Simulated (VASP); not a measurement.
# How U changes TaMn, part 2 of 4

What does DFT+U do to TaMn? The cell is invented: it takes the structure of a Materials Project entry for VCr (space group 65 there), with all of its atoms replaced by other elements, volume scaled by an estimate. It may not be a known or stable phase.

VASP 6.6.1, plane waves and PAW; the level of theory is named at each step.

Still holding for the runs below: The magnetic state follows from one typed start and may not be the lowest. The k-mesh is coarse for a metal.

So far, largest spin moment in the PAW sphere (μB): step 2 (relax in the ferromagnetic state) 0.721.

### 3. Series over U, start order fm, U 0

This step: PBE, spin-polarised from a ferromagnetic start; plane waves and PAW (Ta, Mn); invented cell (VASP 6.6.1).

System of this step: TaMn. It takes space group Cmmm (No. 65, orthorhombic). Conventional cell: a = 3.161 Å, b = 4.594 Å, c = 4.006 Å, α = 90.00°, β = 90.00°, γ = 90.00°. Ta has 4 Mn at 2.55 Å and 4 Ta at 2.79 Å nearest. Nearest to Mn lie 4 Ta at 2.55 Å and 4 Mn at 2.79 Å. it takes the structure of a Materials Project entry for VCr (space group 65 there), with all of its atoms replaced by other elements, volume scaled by an estimate. Farther neighbours are not listed.

U penalises partly filled orbitals; repeating the run over U shows how far moments and gap depend on it.

File INCAR:

```
SYSTEM = TaMn
PREC = Accurate
ENCUT = 350
EDIFF = 1E-06
NELM = 150
ISMEAR = 1
SIGMA = 0.1
LREAL = .FALSE.
ALGO = Normal
GGA = PE
NBANDS = 20
ISPIN = 2
MAGMOM = 0 0 4 4
LMAXMIX = 4
LORBIT = 11
LWAVE = .FALSE.
LCHARG = .FALSE.
AMIX = 0.2
BMIX = 1E-04
AMIX_MAG = 0.8
BMIX_MAG = 1E-04
NEDOS = 1200
```

File POSCAR:

```
TaMn
1.0
    1.5803998169     -2.2971203963      0.0000000000
    1.5803998169      2.2971203963      0.0000000000
    0.0000000000      0.0000000000      8.0113817428
Ta Mn
2 2
Direct
    0.5000000000      0.5000000000      0.2500000000
    0.5000000000      0.5000000000      0.7500000000
    0.0000000000      0.0000000000      0.0000000000
    0.0000000000      0.0000000000      0.5000000000
```

File KPOINTS:

```
Automatic mesh
0
Gamma
7 7 2
0 0 0
```

PAW data sets: Ta and Mn (PBE family, release 64).

Launch:

```sh
mpirun -np 1 vasp_std
```

What it wrote:

```text
[banner, memory and clock lines left out]
running    1 mpi-ranks, on    1 nodes
 distrk:  each k-point on    1 cores,    1 groups
 distr:  one band on    1 cores,    1 groups

 POSCAR found type information on POSCAR TaMn
 POSCAR found :  2 types and       4 ions
 LDA part: xc-table for (Slater+PW92), standard interpolation
 POSCAR, INCAR and KPOINTS ok, starting setup
 FFT: planning ... GRIDC
 FFT: planning ... GRID_SOFT
 FFT: planning ... GRID
 WAVECAR not read
 entering main loop
       N       E                     dE             d eps       ncg     rms          rms(c)
DAV:   1     0.118417627868E+03    0.11842E+03   -0.76893E+03  2608   0.924E+02
DAV:   2    -0.307862361442E+02   -0.14920E+03   -0.14103E+03  2568   0.255E+02
DAV:   3    -0.442985952028E+02   -0.13512E+02   -0.12346E+02  4136   0.746E+01
DAV:   4    -0.448592299600E+02   -0.56063E+00   -0.54614E+00  4140   0.163E+01
DAV:   5    -0.448665865408E+02   -0.73566E-02   -0.73040E-02  3788   0.169E+00    0.328E+01
DAV:   6    -0.469707380035E+02   -0.21042E+01   -0.50598E+01  4008   0.913E+01    0.255E+01
DAV:   7    -0.426446261876E+02    0.43261E+01   -0.42201E+01  4300   0.686E+01    0.197E+01
DAV:   8    -0.414079959361E+02    0.12366E+01   -0.60931E+00  3884   0.308E+01    0.477E+00
DAV:   9    -0.414778176719E+02   -0.69822E-01   -0.15361E-01  4096   0.313E+00    0.276E+00
DAV:  10    -0.414579789865E+02    0.19839E-01   -0.38777E-02  3796   0.149E+00    0.114E+00
DAV:  11    -0.414586580812E+02   -0.67909E-03   -0.72978E-03  3708   0.983E-01    0.606E-01
DAV:  12    -0.414593708429E+02   -0.71276E-03   -0.53776E-03  4156   0.653E-01    0.228E-01
DAV:  13    -0.414594841547E+02   -0.11331E-03   -0.10375E-03  4216   0.270E-01    0.124E-01
DAV:  14    -0.414595731445E+02   -0.88990E-04   -0.11093E-03  4200   0.301E-01    0.692E-02
DAV:  15    -0.414596221877E+02   -0.49043E-04   -0.18350E-04  4316   0.125E-01    0.494E-02
DAV:  16    -0.414596632068E+02   -0.41019E-04   -0.47118E-04  4344   0.217E-01    0.257E-02
DAV:  17    -0.414596647327E+02   -0.15260E-05   -0.32755E-05  3796   0.479E-02    0.911E-03
DAV:  18    -0.414596652656E+02   -0.53285E-06   -0.11302E-06  1612   0.128E-02
   1 F= -.41459665E+02 E0= -.41460008E+02  d E =0.102708E-02  mag=     0.7383
```

It took 68 s on 1 MPI rank of AMD EPYC 7R43, shared host; peak memory 0.14 GiB.

From OUTCAR (step 3):

```text
  LATTYP: Found a base centered orthorhombic cell.
 ALAT       =     3.1607996338
 B/A-ratio  =     1.4535058608
 C/A-ratio  =     2.5346060083

The static configuration has the point symmetry D_2h.

 Found     32 irreducible k-points:

   k-points           NKPTS =     32   k-points in BZ     NKDIM =     32   number of bands    NBANDS=     20

   dimension x,y,z NGX =    18 NGY =   18 NGZ =   50
   dimension x,y,z NGXF=    36 NGYF=   36 NGZF=  100

   ENCUT  =  350.0 eV  25.72 Ry    5.07 a.u.   4.25  4.25 12.22*2*pi/ulx,y,z

   NELECT =      24.0000    total number of electrons

 E-fermi :   6.3512

 spin component 1
 k-point     1 :       0.0000    0.0000    0.0000
  band No.  band energies     occupation
    ...
     10       5.4921      1.00000
     11       5.8841      1.00000
     12       5.9500      1.00000
     13       6.1024      1.00122
     14       6.2082      1.03061
     15       6.5476     -0.00895
     16       6.9431     -0.00000
     17       7.1618     -0.00000
     18       9.0223      0.00000
     19       9.2553      0.00000
    ...

 k-point     2 :       0.1429   -0.0000    0.0000
  band No.  band energies     occupation
    ...
      9       4.9883      1.00000
     10       5.3061      1.00000
     11       5.3067      1.00000
     12       5.8408      1.00000
     13       5.9417      1.00000
     14       6.5236     -0.01752
     15       6.5679     -0.00450
     16       7.3479     -0.00000
     17       7.7563     -0.00000
     18       8.0913     -0.00000
    ...

 k-point     3 :       0.2857   -0.0000    0.0000
  band No.  band energies     occupation
    ...
      9       4.8719      1.00000
     10       5.0390      1.00000
     11       5.2855      1.00000
     12       5.3011      1.00000
     13       6.0737      1.00031
     14       6.4365     -0.00242
     15       6.4627     -0.03329
     16       7.0820     -0.00000
     17       8.3386     -0.00000
     18       9.5945      0.00000
    ...

 k-point     4 :       0.4286    0.0000    0.0000
  band No.  band energies     occupation
    ...
      8       4.6098      1.00000
      9       4.6962      1.00000
     10       4.8646      1.00000
     11       6.0399      1.00005
     12       6.0958      1.00091
     13       6.4798     -0.03493
     14       6.5863     -0.00220
     15       6.7930     -0.00000
     16       7.7002     -0.00000
     17       8.4685      0.00000
    ...

  Total        0.0938911     -0.2123344     -0.1380371      0.0000000      0.0000000      0.0000000
  in kB        2.5861085     -5.8484770     -3.8020534      0.0000000      0.0000000      0.0000000
  external PRESSURE =      -2.3548073 kB  Pullay stress =       0.0000000 kB

  energy-cutoff  :      350.00
  volume of cell :       58.17
      direct lattice vectors                 reciprocal lattice vectors
     1.580399817 -2.297120396  0.000000000     0.316375638 -0.217663820  0.000000000
     1.580399817  2.297120396  0.000000000     0.316375638  0.217663820  0.000000000
     0.000000000  0.000000000  8.011381743     0.000000000  0.000000000  0.124822413

 POSITION                                       TOTAL-FORCE (eV/Angst)
 -----------------------------------------------------------------------------------
      1.58040      0.00000      2.00285        -0.000000     -0.000000     -0.000000
      1.58040      0.00000      6.00854        -0.000000     -0.000000      0.000000
      0.00000      0.00000      0.00000        -0.000000      0.000000      0.000000
      0.00000      0.00000      4.00569         0.000000      0.000000     -0.000000
 -----------------------------------------------------------------------------------
    total drift:                                0.000000      0.000000      0.000000

  FREE ENERGIE OF THE ION-ELECTRON SYSTEM (eV)
  ---------------------------------------------------
  free  energy   TOTEN  =       -41.4596652656 eV

  energy  without entropy=      -41.4606923477  energy(sigma->0) =      -41.46000763

 total charge
# of ion       s       p       d       tot
------------------------------------------
    1        0.770   0.801   3.471   5.042
    2        0.770   0.801   3.471   5.042
    3        0.376   0.382   5.116   5.874
    4        0.376   0.382   5.116   5.874
--------------------------------------------------
tot          2.291   2.367  17.174  21.832

 magnetization (x)
# of ion       s       p       d       tot
------------------------------------------
    1       -0.008  -0.027  -0.162  -0.197
    2       -0.008  -0.027  -0.162  -0.197
    3        0.002  -0.007   0.553   0.548
    4        0.002  -0.007   0.553   0.548
--------------------------------------------------
tot         -0.013  -0.067   0.781   0.701

[... 1 part as in an earlier step ...]

[... 11 further parts left out ...]
```

Numbers from this step:

```
electronic cycles                                 : 18
electrons                                         : 24
free energy (TOTEN)                               : -41.46 eV
energy at zero smearing                           : -41.46 eV
Fermi energy                                      : 6.351 eV
moment of the cell, from the last line of the log : 0.7383 μB
```

Spin moment in the PAW sphere by atom:

```tsv
atom	spin moment in the PAW sphere (μB)
Ta1	-0.197
Ta2	-0.197
Mn3	0.548
Mn4	0.548
```

Energy at zero smearing: -41.46001 eV.

The run ends at a pressure of -0.24 GPa.

### 4. Series over U, start order AFM, U 0

This step: PBE, spin-polarised from an antiferromagnetic start; plane waves and PAW (Ta, Mn); invented cell (VASP 6.6.1).

INCAR, as its differences from that of step 3:

```diff
@@ -10,5 +10,5 @@
 GGA = PE
-NBANDS = 20
+NBANDS = 28
 ISPIN = 2
-MAGMOM = 0 0 4 4
+MAGMOM = 0 0 4 -4
 LMAXMIX = 4
```

POSCAR is that of step 3.

KPOINTS is that of step 3.

Launch:

```sh
mpirun -np 1 vasp_std
```

What it wrote:

```text
[... set-up lines as in an earlier step ...]
 entering main loop
       N       E                     dE             d eps       ncg     rms          rms(c)
DAV:   1     0.104913014718E+03    0.10491E+03   -0.72879E+03  3712   0.645E+02
DAV:   2    -0.351643235976E+02   -0.14008E+03   -0.12587E+03  3724   0.178E+02
DAV:   3    -0.446467209889E+02   -0.94824E+01   -0.86644E+01  4820   0.545E+01
DAV:   4    -0.449708482768E+02   -0.32413E+00   -0.32207E+00  4800   0.103E+01
DAV:   5    -0.449812925059E+02   -0.10444E-01   -0.10442E-01  5032   0.161E+00    0.330E+01
DAV:   6    -0.470842204477E+02   -0.21029E+01   -0.37300E+01  5284   0.674E+01    0.255E+01
DAV:   7    -0.427102484957E+02    0.43740E+01   -0.34968E+01  5292   0.521E+01    0.194E+01
DAV:   8    -0.414646274001E+02    0.12456E+01   -0.47623E+00  5248   0.231E+01    0.506E+00
DAV:   9    -0.414684340517E+02   -0.38067E-02   -0.27974E-01  4740   0.307E+00    0.220E+00
DAV:  10    -0.414536692304E+02    0.14765E-01   -0.43849E-02  5336   0.126E+00    0.110E+00
DAV:  11    -0.414510748508E+02    0.25944E-02   -0.13841E-02  4748   0.137E+00    0.649E-01
DAV:  12    -0.414506699360E+02    0.40491E-03   -0.38077E-03  5588   0.467E-01    0.249E-01
DAV:  13    -0.414505138741E+02    0.15606E-03   -0.72933E-04  5092   0.147E-01    0.950E-02
DAV:  14    -0.414505149981E+02   -0.11240E-05   -0.17945E-04  5308   0.889E-02    0.418E-02
DAV:  15    -0.414505177414E+02   -0.27433E-05   -0.88143E-05  5540   0.754E-02    0.219E-02
DAV:  16    -0.414505212708E+02   -0.35294E-05   -0.14605E-05  4308   0.238E-02    0.149E-02
DAV:  17    -0.414505221753E+02   -0.90444E-06   -0.15033E-05  2904   0.279E-02    0.123E-02
DAV:  18    -0.414505240197E+02   -0.18444E-05   -0.17838E-05  4560   0.263E-02    0.671E-03
DAV:  19    -0.414505248447E+02   -0.82504E-06   -0.49155E-06  2744   0.138E-02
   1 F= -.41450525E+02 E0= -.41451004E+02  d E =0.143757E-02  mag=     0.0000
```

The job ended after 94 s (1 MPI rank; peak memory 0.15 GiB).

OUTCAR, selected parts (step 4):

```text
The static configuration has the point symmetry D_2h.

 Found     32 irreducible k-points:

   k-points           NKPTS =     32   k-points in BZ     NKDIM =     32   number of bands    NBANDS=     28

   NELECT =      24.0000    total number of electrons

 E-fermi :   6.3156

 spin component 1
 k-point     1 :       0.0000    0.0000    0.0000
  band No.  band energies     occupation
    ...
      9       5.4498      1.00000
     10       5.5072      1.00000
     11       6.1680      1.02872
     12       6.2320      0.99857
     13       6.2512      0.93865
     14       6.5930     -0.00031
     15       6.7492     -0.00000
     16       6.8805     -0.00000
     17       7.4102     -0.00000
     18       9.0098      0.00000
    ...

 k-point     2 :       0.1429   -0.0000    0.0000
  band No.  band energies     occupation
    ...
      9       5.1197      1.00000
     10       5.4203      1.00000
     11       5.4862      1.00000
     12       6.1738      1.03110
     13       6.1856      1.03467
     14       6.6647     -0.00000
     15       6.8217     -0.00000
     16       7.5282     -0.00000
     17       7.7852     -0.00000
     18       8.1274     -0.00000
    ...

 k-point     3 :       0.2857   -0.0000    0.0000
  band No.  band energies     occupation
    ...
      9       5.0006      1.00000
     10       5.2070      1.00000
     11       5.2967      1.00000
     12       5.4970      1.00000
     13       6.2870      0.73101
     14       6.5868     -0.00043
     15       6.8558     -0.00000
     16       7.3067     -0.00000
     17       8.4346      0.00000
     18       9.6470      0.00000
    ...

 k-point     4 :       0.4286    0.0000    0.0000
  band No.  band energies     occupation
    ...
      8       4.6428      1.00000
      9       4.8961      1.00000
     10       4.9872      1.00000
     11       6.2694      0.84816
     12       6.2741      0.81953
     13       6.6142     -0.00010
     14       7.0237     -0.00000
     15       7.0501     -0.00000
     16       7.7141     -0.00000
     17       8.5789      0.00000
    ...

  Total       -0.4086654     -0.2917042     -0.0238507      0.0000000      0.0000000      0.0000000
  in kB      -11.2561608     -8.0346146     -0.6569374      0.0000000      0.0000000      0.0000000
  external PRESSURE =      -6.6492376 kB  Pullay stress =       0.0000000 kB

 POSITION                                       TOTAL-FORCE (eV/Angst)
 -----------------------------------------------------------------------------------
      1.58040      0.00000      2.00285         0.000000     -0.000000      0.000000
      1.58040      0.00000      6.00854         0.000000     -0.000000      0.000000
      0.00000      0.00000      0.00000        -0.000000      0.000000      0.000000
      0.00000      0.00000      4.00569         0.000000      0.000000     -0.000000
 -----------------------------------------------------------------------------------
    total drift:                                0.000000      0.000000      0.000000

  FREE ENERGIE OF THE ION-ELECTRON SYSTEM (eV)
  ---------------------------------------------------
  free  energy   TOTEN  =       -41.4505248447 eV

  energy  without entropy=      -41.4519624108  energy(sigma->0) =      -41.45100403

 total charge
# of ion       s       p       d       tot
------------------------------------------
    1        0.767   0.800   3.473   5.040
    2        0.767   0.800   3.473   5.040
    3        0.376   0.382   5.117   5.875
    4        0.376   0.382   5.117   5.875
--------------------------------------------------
tot          2.285   2.364  17.181  21.830

 magnetization (x)
# of ion       s       p       d       tot
------------------------------------------
    1        0.000   0.000   0.000   0.000
    2        0.000   0.000   0.000   0.000
    3        0.002  -0.002   0.403   0.403
    4       -0.002   0.002  -0.403  -0.403
--------------------------------------------------
tot          0.000   0.000   0.000   0.000

[... 7 parts as in an earlier step ...]

[... 4 further parts left out ...]
```

Numbers from this step:

```
electronic cycles       : 19
free energy (TOTEN)     : -41.45 eV
energy at zero smearing : -41.45 eV
Fermi energy            : 6.316 eV
DOS at the Fermi level  : 3.812 states/eV/cell
```

Spin moment in the PAW sphere by atom:

```tsv
atom	spin moment in the PAW sphere (μB)
Ta1	0.000
Ta2	0.000
Mn3	0.403
Mn4	-0.403
```

The density of states has structure finer than the step of the table below, so its rows give means over 0.5 eV, whole bins alone (the curve runs from -9.32 to 7.99 eV). Peaks (eV: height): total up = total down -1.98: 5.78, -1.56: 5.44, -1.29: 4.64, 0.67: 4.54; Ta s up = Ta s down -6.82: 0.360, -5.51: 0.679, -4.51: 0.776, -4.31: 0.431; Ta p up = Ta p down -1.98: 0.354, -1.56: 0.322, -1.15: 0.439, 7.49: 0.300; Ta d up = Ta d down -1.98: 1.95, 3.08: 1.58, 4.30: 2.55, 5.24: 1.78; Mn d up = Mn d down -1.98: 2.89, -1.56: 3.02, -1.29: 2.57, 0.67: 3.14.

Table of density of states by energy, zero at the Fermi level; means over each step; values in states/eV/cell:

```tsv
energy (eV)	total up = total down	Ta s up = Ta s down	Ta p up = Ta p down	Ta d up = Ta d down	Mn d up = Mn d down
-9.0	0	0	0	0	0
-8.5	0.00261	0.00153	0	8.0e-6	0
-8.0	0.0210	0.0122	1.2e-5	8.8e-5	4.8e-5
-7.5	0.170	0.0937	0.00583	0.00161	4.3e-4
-7.0	0.171	0.0930	0.0101	0.00370	0.00122
-6.5	0.137	0.0717	0.0104	0.00360	7.4e-4
-6.0	0.266	0.121	0.0241	0.0125	0.00375
-5.5	0.508	0.238	0.0463	0.0509	0.0185
-5.0	0.207	0.0621	0.0213	0.0460	0.0128
-4.5	1.38	0.333	0.106	0.426	0.172
-4.0	1.70	0.158	0.112	0.674	0.335
-3.5	1.91	0.131	0.0978	0.830	0.466
-3.0	1.75	0.105	0.0946	0.656	0.587
-2.5	1.73	0.0295	0.104	0.605	0.784
-2.0	3.75	0.0242	0.194	1.29	1.90
-1.5	4.02	0.0275	0.239	1.02	2.27
-1.0	3.42	0.0467	0.308	0.800	1.90
-0.5	1.78	0.0144	0.169	0.385	0.985
0.0	2.05	0.0236	0.113	0.293	1.43
0.5	3.23	0.0305	0.100	0.712	2.15
1.0	1.97	0.0239	0.0636	0.479	1.27
1.5	1.68	0.00827	0.149	0.569	0.806
2.0	1.88	0.0227	0.110	0.760	0.857
2.5	1.94	0.0283	0.128	0.827	0.822
3.0	1.59	0.0282	0.0619	1.05	0.370
3.5	1.75	0.0402	0.0314	1.10	0.437
4.0	1.55	0.0136	0.0547	1.16	0.237
4.5	1.47	0.00607	0.0619	1.10	0.183
5.0	0.808	0.0140	0.0467	0.591	0.0923
5.5	0.983	0.0447	0.121	0.550	0.123
6.0	0.801	0.0130	0.118	0.463	0.107
6.5	0.663	0.0201	0.108	0.352	0.0626
7.0	0.832	0.0305	0.143	0.338	0.119
7.5	0.756	0.0356	0.111	0.291	0.0795
```

Energy at zero smearing: -41.45100 eV.

### 5. Series over U, start order fm, U 3

This step: PBE, DFT+U (Mn d 3 eV), spin-polarised from a ferromagnetic start; plane waves and PAW (Ta, Mn); invented cell (VASP 6.6.1).

INCAR, as its differences from that of step 4:

```diff
@@ -10,5 +10,12 @@
 GGA = PE
-NBANDS = 28
+NBANDS = 20
 ISPIN = 2
-MAGMOM = 0 0 4 -4
+MAGMOM = 0 0 4 4
+LDAU = .TRUE.
+LDAUTYPE = 2
+LDAUL = -1 2
+LDAUU = 0 3
+LDAUJ = 0 0
+LDAUPRINT = 1
+LASPH = .TRUE.
 LMAXMIX = 4
```

POSCAR is that of step 4.

KPOINTS is that of step 4.

Launch:

```sh
mpirun -np 1 vasp_std
```

What it wrote:

```text
[... set-up lines as in an earlier step ...]
 entering main loop
       N       E                     dE             d eps       ncg     rms          rms(c)
DAV:   1     0.124350258618E+03    0.12435E+03   -0.77385E+03  2616   0.928E+02
DAV:   2    -0.249961574064E+02   -0.14935E+03   -0.14085E+03  2568   0.253E+02
DAV:   3    -0.382797055509E+02   -0.13284E+02   -0.11928E+02  4040   0.757E+01
DAV:   4    -0.388600875325E+02   -0.58038E+00   -0.56587E+00  4116   0.166E+01
[...]
DAV:  19    -0.357293293415E+02   -0.12744E-05   -0.21973E-06  2368   0.127E-02    0.492E-03
DAV:  20    -0.357293306122E+02   -0.12707E-05   -0.61432E-06  3008   0.197E-02    0.236E-03
DAV:  21    -0.357293312642E+02   -0.65198E-06   -0.17437E-06  2212   0.100E-02
   1 F= -.35729331E+02 E0= -.35729490E+02  d E =0.475482E-03  mag=     5.2782
```

It took 92 s on 1 MPI rank; peak memory 0.14 GiB.

From OUTCAR (step 5):

```text
  Total       10.3505193      3.4899479     11.5018852      0.0000000      0.0000000      0.0000000
  in kB      285.0916993     96.1261118    316.8045858      0.0000000      0.0000000      0.0000000
  external PRESSURE =     232.6741323 kB  Pullay stress =       0.0000000 kB

 POSITION                                       TOTAL-FORCE (eV/Angst)
 -----------------------------------------------------------------------------------
      1.58040      0.00000      2.00285        -0.000000     -0.000000     -0.000000
      1.58040      0.00000      6.00854         0.000000     -0.000000      0.000000
      0.00000      0.00000      0.00000         0.000000     -0.000000      0.000000
      0.00000      0.00000      4.00569        -0.000000      0.000000      0.000000
 -----------------------------------------------------------------------------------
    total drift:                                0.000000      0.000000      0.000000

  FREE ENERGIE OF THE ION-ELECTRON SYSTEM (eV)
  ---------------------------------------------------
  free  energy   TOTEN  =       -35.7293312642 eV

  energy  without entropy=      -35.7298067464  energy(sigma->0) =      -35.72948976

 magnetization (x)
# of ion       s       p       d       tot
------------------------------------------
    1       -0.039  -0.081  -0.591  -0.711
    2       -0.039  -0.081  -0.591  -0.711
    3        0.020  -0.001   3.247   3.266
    4        0.020  -0.001   3.247   3.266
--------------------------------------------------
tot         -0.038  -0.163   5.311   5.109

[... 2 parts as in an earlier step ...]

[... 1 further part left out ...]
[key lines of the parts left out:]
E-fermi :   6.5602
```

A U on the itinerant d states of such a compound is hard to justify; it moves the bands at the Fermi level and favours large moments.

Spin moment in the PAW sphere by atom:

```tsv
atom	spin moment in the PAW sphere (μB)
Ta1	-0.71
Ta2	-0.71
Mn3	3.27
Mn4	3.27
```

Energy at zero smearing: -35.72949 eV.

[end of part 2 of 4]

[Lines on the potential files, build, host, timing and source positions are cut from VASP's logs without a mark.]

[Logs are printed without paths, hosts, clocks, repeated set-up lines and the standing remarks that a program may print on its own settings, such as how far it seeks lower states.]

[Hosts, paths, dates, database ids (printed as entryN), source tags and the programs' standing remarks are cut or masked in the printed files.]

[Runs that stopped without an error message from VASP are left out.]

[In band tables of VASP the shares of atoms and orbitals are scaled to a sum of 1 inside the atoms' spheres.]
